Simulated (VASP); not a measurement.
# CaZn3 (Pm-3m) in VASP: a series of runs

CaZn3 is run at these levels: r2SCAN; tasks: single point.

Everything below comes from runs of VASP 6.6.1. Logs are shortened: lines on timing, memory, paths and dates and some standing lists are left out, and cuts for length are marked.

## (1) The cell of the first run

Symmetry: Pm-3m, No. 221, cubic system. Conventional cell: a = 4.246 Å, b = 4.246 Å, c = 4.246 Å, α = 90.00°, β = 90.00°, γ = 90.00°. Ca (site symmetry m-3m) has 12 Zn at 3.00 Å within 4.0 Å. Zn (site symmetry 4/mmm) has 4 Ca at 3.00 Å and 8 Zn at 3.00 Å within 4.0 Å.

## (2) Single point, r2SCAN

POSCAR reads:

```
CaZn3
1.0
    4.2463490475      0.0000000000      0.0000000000
    0.0000000000      4.2463490475      0.0000000000
    0.0000000000      0.0000000000      4.2463490475
Ca Zn
1 3
Direct
    0.0000000000      0.0000000000      0.0000000000
    0.5000000000      0.5000000000      0.0000000000
    0.5000000000      0.0000000000      0.5000000000
    0.0000000000      0.5000000000      0.5000000000
```

INCAR.step1 reads:

```
  PREC = Accurate
  ENCUT = 520
  ISMEAR = -1
  SIGMA = 0.1
  LREAL = F
  LASPH = T
  NELM = 100
  NBANDS = 31
  GGA = PE
  ALGO = Normal
  EDIFF = 1E-4
  LWAVE = T
  LCHARG = F
```

INCAR.step2 reads:

```
  PREC = Accurate
  ENCUT = 520
  EDIFF = 1E-7
  ISMEAR = -1
  SIGMA = 0.1
  LREAL = F
  LASPH = T
  NELM = 100
  ALGO = Normal
  ISIF = 2
  LWAVE = F
  LCHARG = F
  METAGGA = R2SCAN
  LMIXTAU = T
  NBANDS = 31
  ISTART = 1
```

KPOINTS reads:

```
regular mesh
0
Gamma
  5 5 5
```

Potentials or basis: VASP PAW PBE potentials, release 64 (Ca_sv, Zn).

Command:

```bash
$ cat potpaw_PBE.64/Ca_sv/POTCAR potpaw_PBE.64/Zn/POTCAR > POTCAR
$ cp INCAR.step1 INCAR
$ mpirun -np 1 vasp_std > vasp.out
$ cp INCAR.step2 INCAR
$ mpirun -np 1 vasp_std > vasp.out
```

OUTCAR:

```text
PREC = Accurate
   ENCUT = 520
   EDIFF = 1E-7
   ISMEAR = -1
   LREAL = F
   LASPH = T
   NELM = 100
   ISIF = 2
   METAGGA = R2SCAN
   ISTART = 1

 ion  position               nearest neighbor table
   1  0.000  0.000  0.000-   2 3.00   3 3.00   4 3.00   3 3.00   4 3.00   2 3.00   4 3.00   4 3.00
                             2 3.00   3 3.00   3 3.00   2 3.00
   2  0.500  0.500  0.000-   1 3.00   3 3.00   4 3.00   3 3.00   4 3.00   1 3.00   3 3.00   3 3.00
                             1 3.00   4 3.00   4 3.00   1 3.00
   3  0.500  0.000  0.500-   1 3.00   2 3.00   4 3.00   1 3.00   2 3.00   2 3.00   4 3.00   2 3.00
                             1 3.00   4 3.00   1 3.00   4 3.00
   4  0.000  0.500  0.500-   1 3.00   2 3.00   3 3.00   1 3.00   2 3.00   1 3.00   3 3.00   1 3.00
                             2 3.00   3 3.00   2 3.00   3 3.00

  LATTYP: Found a simple cubic cell.
 ALAT       =     4.2463490475

  Lattice vectors:

 A1 = (   4.2463490475,   0.0000000000,   0.0000000000)
 A2 = (   0.0000000000,   4.2463490475,   0.0000000000)
 A3 = (   0.0000000000,   0.0000000000,   4.2463490475)

Analysis of symmetry for initial positions (statically):
=====================================================================
 Subroutine PRICEL returns:
 Original cell was already a primitive cell.

 Routine SETGRP: Setting up the symmetry group for a
 simple cubic supercell.

 Subroutine GETGRP returns: Found 48 space group operations
 (whereof 48 operations were pure point group operations)
 out of a pool of 48 trial point group operations.

The static configuration has the point symmetry O_h .

Analysis of symmetry for dynamics (positions and initial velocities):
=====================================================================
 Subroutine PRICEL returns:
 Original cell was already a primitive cell.

 Routine SETGRP: Setting up the symmetry group for a
 simple cubic supercell.

 Subroutine GETGRP returns: Found 48 space group operations
 (whereof 48 operations were pure point group operations)
 out of a pool of 48 trial point group operations.

The dynamic configuration has the point symmetry O_h .

 Subroutine INISYM returns: Found 48 space group operations
 (whereof 48 operations are pure point group operations),
 and found     1 'primitive' translations

----------------------------------------------------------------------------------------

                                     Primitive cell

  volume of cell :      76.5680

  direct lattice vectors                    reciprocal lattice vectors
     4.246349047  0.000000000  0.000000000     0.235496420  0.000000000  0.000000000
     0.000000000  4.246349047  0.000000000     0.000000000  0.235496420  0.000000000
     0.000000000  0.000000000  4.246349047     0.000000000  0.000000000  0.235496420

  length of vectors
     4.246349047  4.246349047  4.246349047     0.235496420  0.235496420  0.235496420

  position of ions in fractional coordinates (direct lattice)
     0.000000000  0.000000000  0.000000000
     0.500000000  0.500000000  0.000000000
     0.500000000  0.000000000  0.500000000
     0.000000000  0.500000000  0.500000000

  ion indices of the primitive-cell ions
   primitive index   ion index
                 1           1
                 2           2
                 3           3
                 4           4

----------------------------------------------------------------------------------------

 KPOINTS: regular mesh

Automatic generation of k-mesh.
 Grid dimensions read from file:
 generate k-points for:    5    5    5

 Generating k-lattice:

  Cartesian coordinates                     Fractional coordinates (reciprocal lattice)
     0.047099284  0.000000000  0.000000000     0.200000000  0.000000000  0.000000000
     0.000000000  0.047099284  0.000000000     0.000000000  0.200000000  0.000000000
     0.000000000  0.000000000  0.047099284     0.000000000  0.000000000  0.200000000

  Length of vectors
     0.047099284  0.047099284  0.047099284

  Shift w.r.t. Gamma in fractional coordinates (k-lattice)
     0.000000000  0.000000000  0.000000000

 Subroutine IBZKPT returns following result:
 ===========================================

 Found     10 irreducible k-points:

 Following reciprocal coordinates:
            Coordinates               Weight
  0.000000  0.000000  0.000000      1.000000
  0.200000  0.000000  0.000000      6.000000
  0.400000  0.000000  0.000000      6.000000
  0.200000  0.200000  0.000000     12.000000
  0.400000  0.200000  0.000000     24.000000
  0.400000  0.400000  0.000000     12.000000
  0.200000  0.200000  0.200000      8.000000
  0.400000  0.200000  0.200000     24.000000
  0.400000  0.400000  0.200000     24.000000
  0.400000  0.400000  0.400000      8.000000
   k-points           NKPTS =     10   k-points in BZ     NKDIM =     10   number of bands    NBANDS=     31
   number of dos      NEDOS =    301   number of ions     NIONS =      4
   total plane-waves  NPLWV =  32768
   dimension x,y,z NGX =    32 NGY =   32 NGZ =   32
   dimension x,y,z NGXF=    64 NGYF=   64 NGZF=   64
   ions per type =               1   3
   NGX,Y,Z   is equivalent  to a cutoff of  12.53, 12.53, 12.53 a.u.
   NGXF,Y,Z  is equivalent  to a cutoff of  25.06, 25.06, 25.06 a.u.
 SYSTEM =  unknown system
   PREC   = accura    normal or accurate (medium, high low for compatibility)
   ISTART =      1    job   : 0-new  1-cont  2-samecut
   ICHARG =      0    charge: 1-file 2-atom 10-const
   ISPIN  =      1    spin polarized calculation?
   LNONCOLLINEAR =      F non collinear calculations
   LSORBIT =      F    spin-orbit coupling
   LASPH  =      T    aspherical Exc in radial PAW
   ENCUT  =  520.0 eV  38.22 Ry    6.18 a.u.   7.90  7.90  7.90*2*pi/ulx,y,z
   NELM   =    100;   NELMIN=  2; NELMDL=  0     # of ELM steps
   EDIFF  = 0.1E-06   stopping-criterion for ELM
   LREAL  =      F    real-space projection
   EDIFFG = 0.1E-05   stopping-criterion for IOM
   NSW    =      0    number of steps for IOM
   IBRION =     -1    ionic relax: 0-MD 1-quasi-New 2-CG
   NFREE  =      0    steps in history (QN), initial steepest desc. (CG)
   ISIF   =      2    stress and relaxation
   ISYM   =      2    0-nonsym 1-usesym 2-fastsym
   POTIM  = 0.5000    time-step for ionic-motion
   TEBEG  =    0.0;   TEEND  =   0.0 temperature during run
   PSTRESS=    0.0 pullay stress
   NELECT =      46.0000    total number of electrons
   NUPDOWN=      -1.0000    fix difference up-down
   EMIN   =  10.00;   EMAX   =-10.00  energy-range for DOS
   EFERMI =   0.00;   METHOD = LEGACY
   ISMEAR =    -1;   SIGMA  =   0.10  broadening in eV -4-tet -1-fermi 0-gaus
   EFERMI_NEDOS =   21; number of points for ismear=-14 and -15
   IALGO  =     38    algorithm
   IMIX   =      4    mixing-type and parameters
     AMIX     =   0.40;   BMIX     =  1.00
     AMIX_MAG =   1.60;   BMIX_MAG =  1.00
  volume/ion in A,a.u.               =      19.14       129.18
  Fermi-wavevector in a.u.,A,eV,Ry     =   1.381376  2.610421 25.962614  1.908198
  Thomas-Fermi vector in A             =   2.506166
   LORBIT       =      0    0 simple, 1 ext, 2 COOP (PROOUT), +10 PAW based schemes
   METAGGA = R2SCAN    functional components
   LHFCALC =     F    Hartree Fock is set to
   AEXX    =    0.0000 exact exchange contribution
   IVDW    =     0    specifies the selected vdW correction
   LEPSILON=     F    determine dielectric tensor
   LRPA    =     F    only Hartree local field effects (RPA)
 non-spin polarized calculation
  energy-cutoff  :      520.00
  volume of cell :       76.57
 maximum number of plane-waves:      2103
 NGX is ok and might be reduce to    32
   NGX = 15   NGY = 15   NGZ = 15

 number of electron      46.0000102 magnetization

 Free energy of the ion-electron system (eV)
  ---------------------------------------------------
  ext. energy  EPLUGINS =         0.00000000
  ---------------------------------------------------
  free energy    TOTEN  =       -33.95781407 eV

  energy without entropy =      -33.88337834  energy(sigma->0) =      -33.92059621

 E-fermi :   2.7569     XC(G=0): -11.3200

 val. band max:        2.7065506792   @ k =   0.4000   0.4000   0.4000
 cond. band min:       2.8488512962   @ k =   0.4000   0.2000   0.2000
 fundamental gap:      0.1423006171
 Fermi energy:         2.7569294975

 k-point     1 :       0.0000    0.0000    0.0000
  band No.  band energies     occupation
      1     -39.5940      2.00000
      2     -19.7922      2.00000
      3     -19.7922      2.00000
      4     -19.7922      2.00000
      5      -5.8525      2.00000
      6      -5.1024      2.00000
[... 23 lines left out ...]
     30       9.2028      0.00000
     31       9.2028      0.00000

 k-point     2 :       0.2000    0.0000    0.0000
  band No.  band energies     occupation
      1     -39.5932      2.00000
      2     -19.8124      2.00000
      3     -19.7913      2.00000
      4     -19.7913      2.00000
      5      -5.4939      2.00000
      6      -5.0723      2.00000
[... 23 lines left out ...]
     30       8.8485      0.00000
     31      10.1344      0.00000

 k-point     3 :       0.4000    0.0000    0.0000
  band No.  band energies     occupation
      1     -39.5919      2.00000
      2     -19.8450      2.00000
      3     -19.7899      2.00000
      4     -19.7899      2.00000
      5      -5.0394      2.00000
      6      -5.0216      2.00000
[... 23 lines left out ...]
     30       8.3236      0.00000
     31       9.5894      0.00000

 k-point     4 :       0.2000    0.2000    0.0000
  band No.  band energies     occupation
      1     -39.5925      2.00000
      2     -19.8124      2.00000
      3     -19.8090      2.00000
      4     -19.7904      2.00000
      5      -5.2107      2.00000
      6      -5.0408      2.00000
[... 159 lines left out ...]
     30       8.1049      0.00000
     31       9.8137      0.00000

 k-point     9 :       0.4000    0.4000    0.2000
  band No.  band energies     occupation
      1     -39.5894      2.00000
      2     -19.8344      2.00000
      3     -19.8330      2.00000
      4     -19.8032      2.00000
      5      -5.0301      2.00000
      6      -4.9604      2.00000
[... 23 lines left out ...]
     30       8.9958      0.00000
     31       9.1584      0.00000

 k-point    10 :       0.4000    0.4000    0.4000
  band No.  band energies     occupation
      1     -39.5883      2.00000
      2     -19.8299      2.00000
      3     -19.8281      2.00000
      4     -19.8281      2.00000
      5      -5.0938      2.00000
      6      -5.0478      2.00000
[... 23 lines left out ...]
     30       9.2078      0.00000
     31       9.2078      0.00000

------------------------ aborting loop because EDIFF is reached ----------------------------------------

  FORCE on cell =-STRESS in cart. coord.  units (eV):
  Direction    XX          YY          ZZ          XY          YZ          ZX
  --------------------------------------------------------------------------------------
  -------------------------------------------------------------------------------------
  Total        0.6207597      0.6207597      0.6207597      0.0000000      0.0000000      0.0000000
  in kB       12.9893382     12.9893382     12.9893382      0.0000000      0.0000000      0.0000000
  external PRESSURE =      12.9893382 kB  Pullay stress =       0.0000000 kB

 VOLUME and BASIS-vectors are now :
 -----------------------------------------------------------------------------
  energy-cutoff  :      520.00
  volume of cell :       76.57
      direct lattice vectors                 reciprocal lattice vectors
     4.246349047  0.000000000  0.000000000     0.235496420  0.000000000  0.000000000
     0.000000000  4.246349047  0.000000000     0.000000000  0.235496420  0.000000000
     0.000000000  0.000000000  4.246349047     0.000000000  0.000000000  0.235496420

 POSITION                                       TOTAL-FORCE (eV/Angst)
 -----------------------------------------------------------------------------------
      0.00000      0.00000      0.00000         0.000000      0.000000      0.000000
      2.12317      2.12317      0.00000         0.000000      0.000000      0.000000
      2.12317      0.00000      2.12317         0.000000      0.000000      0.000000
      0.00000      2.12317      2.12317         0.000000      0.000000      0.000000
 -----------------------------------------------------------------------------------
    total drift:                                0.000000     -0.000000     -0.000000

  FREE ENERGIE OF THE ION-ELECTRON SYSTEM (eV)
  ---------------------------------------------------
  free  energy   TOTEN  =       -33.9578140735 eV

  energy  without entropy=      -33.8833783440  energy(sigma->0) =      -33.92059621
```

Run time: 67 s. Hardware: 1 thread of AMD EPYC 9R45 (Zen 5), shared host; peak memory 0.16 GiB.

Results:

```yaml
Free_energy: -33.9578 eV
Pressure: 1.3 GPa
Band_gap_on_the_k_mesh: zero (band 23 reaches 3.18 eV, above the bottom of band 24 at 1.97 eV)
```

Caveat: the PAW data sets were made with another functional, which shifts forces and pressure a little.

## (3) Single point, r2SCAN

This run uses another cell than the first one, of 19.55 Å³/atom, 1.021 times its volume.

POSCAR reads:

```
CaZn3
1.0
    4.2762538993      0.0000000000      0.0000000000
    0.0000000000      4.2762538993      0.0000000000
    0.0000000000      0.0000000000      4.2762538993
Ca Zn
1 3
Direct
    0.0000000000      0.0000000000      0.0000000000
    0.5000000000      0.5000000000      0.0000000000
    0.5000000000      0.0000000000      0.5000000000
    0.0000000000      0.5000000000      0.5000000000
```

INCAR.step1 reads:

```
SYSTEM = CaZn3
PREC = Accurate
ENCUT = 520
ISMEAR = -1
SIGMA = 0.1
LREAL = .False.
LASPH = .True.
NELM = 80
NBANDS = 31
GGA = PE
ALGO = Normal
EDIFF = 1E-4
LWAVE = .True.
LCHARG = .False.
```

INCAR.step2 reads:

```
SYSTEM = CaZn3
PREC = Accurate
ENCUT = 520
EDIFF = 1E-6
ISMEAR = -1
SIGMA = 0.1
LREAL = .False.
LASPH = .True.
NELM = 80
ALGO = Normal
ISIF = 2
LWAVE = .False.
LCHARG = .False.
METAGGA = R2SCAN
LMIXTAU = .True.
NBANDS = 31
ISTART = 1
```

KPOINTS reads:

```
Automatic mesh
0
Gamma
  5 5 5
  0 0 0
```

Potentials or basis: VASP PAW PBE potentials, release 64 (Ca_sv, Zn).

Command:

```bash
$ cat potpaw_PBE.64/Ca_sv/POTCAR potpaw_PBE.64/Zn/POTCAR > POTCAR
$ cp INCAR.step1 INCAR
$ mpirun -np 1 vasp_std > vasp.out
$ cp INCAR.step2 INCAR
$ mpirun -np 1 vasp_std > vasp.out
```

Run time: 55 s. Hardware: 1 thread of AMD EPYC 9R45 (Zen 5), shared host; peak memory 0.16 GiB.

Results (log left out):

* Free energy: -33.9652 eV
* Pressure: 0.2 GPa
* Band gap on the k mesh: zero (band 23 reaches 3.08 eV, above the bottom of band 24 at 1.86 eV)

Levels at points of the mesh, in eV from the Fermi level:
| k point | band 20 | band 21 | band 22 | band 23 | band 24 | band 25 |
| --- | --- | --- | --- | --- | --- | --- |
| (0.00, 0.00, 0.00) | -7.06 | -0.64 | -0.64 | 0.09 | 0.09 | 0.09 |

Caveat: the PAW data sets were made with another functional, which shifts forces and pressure a little.
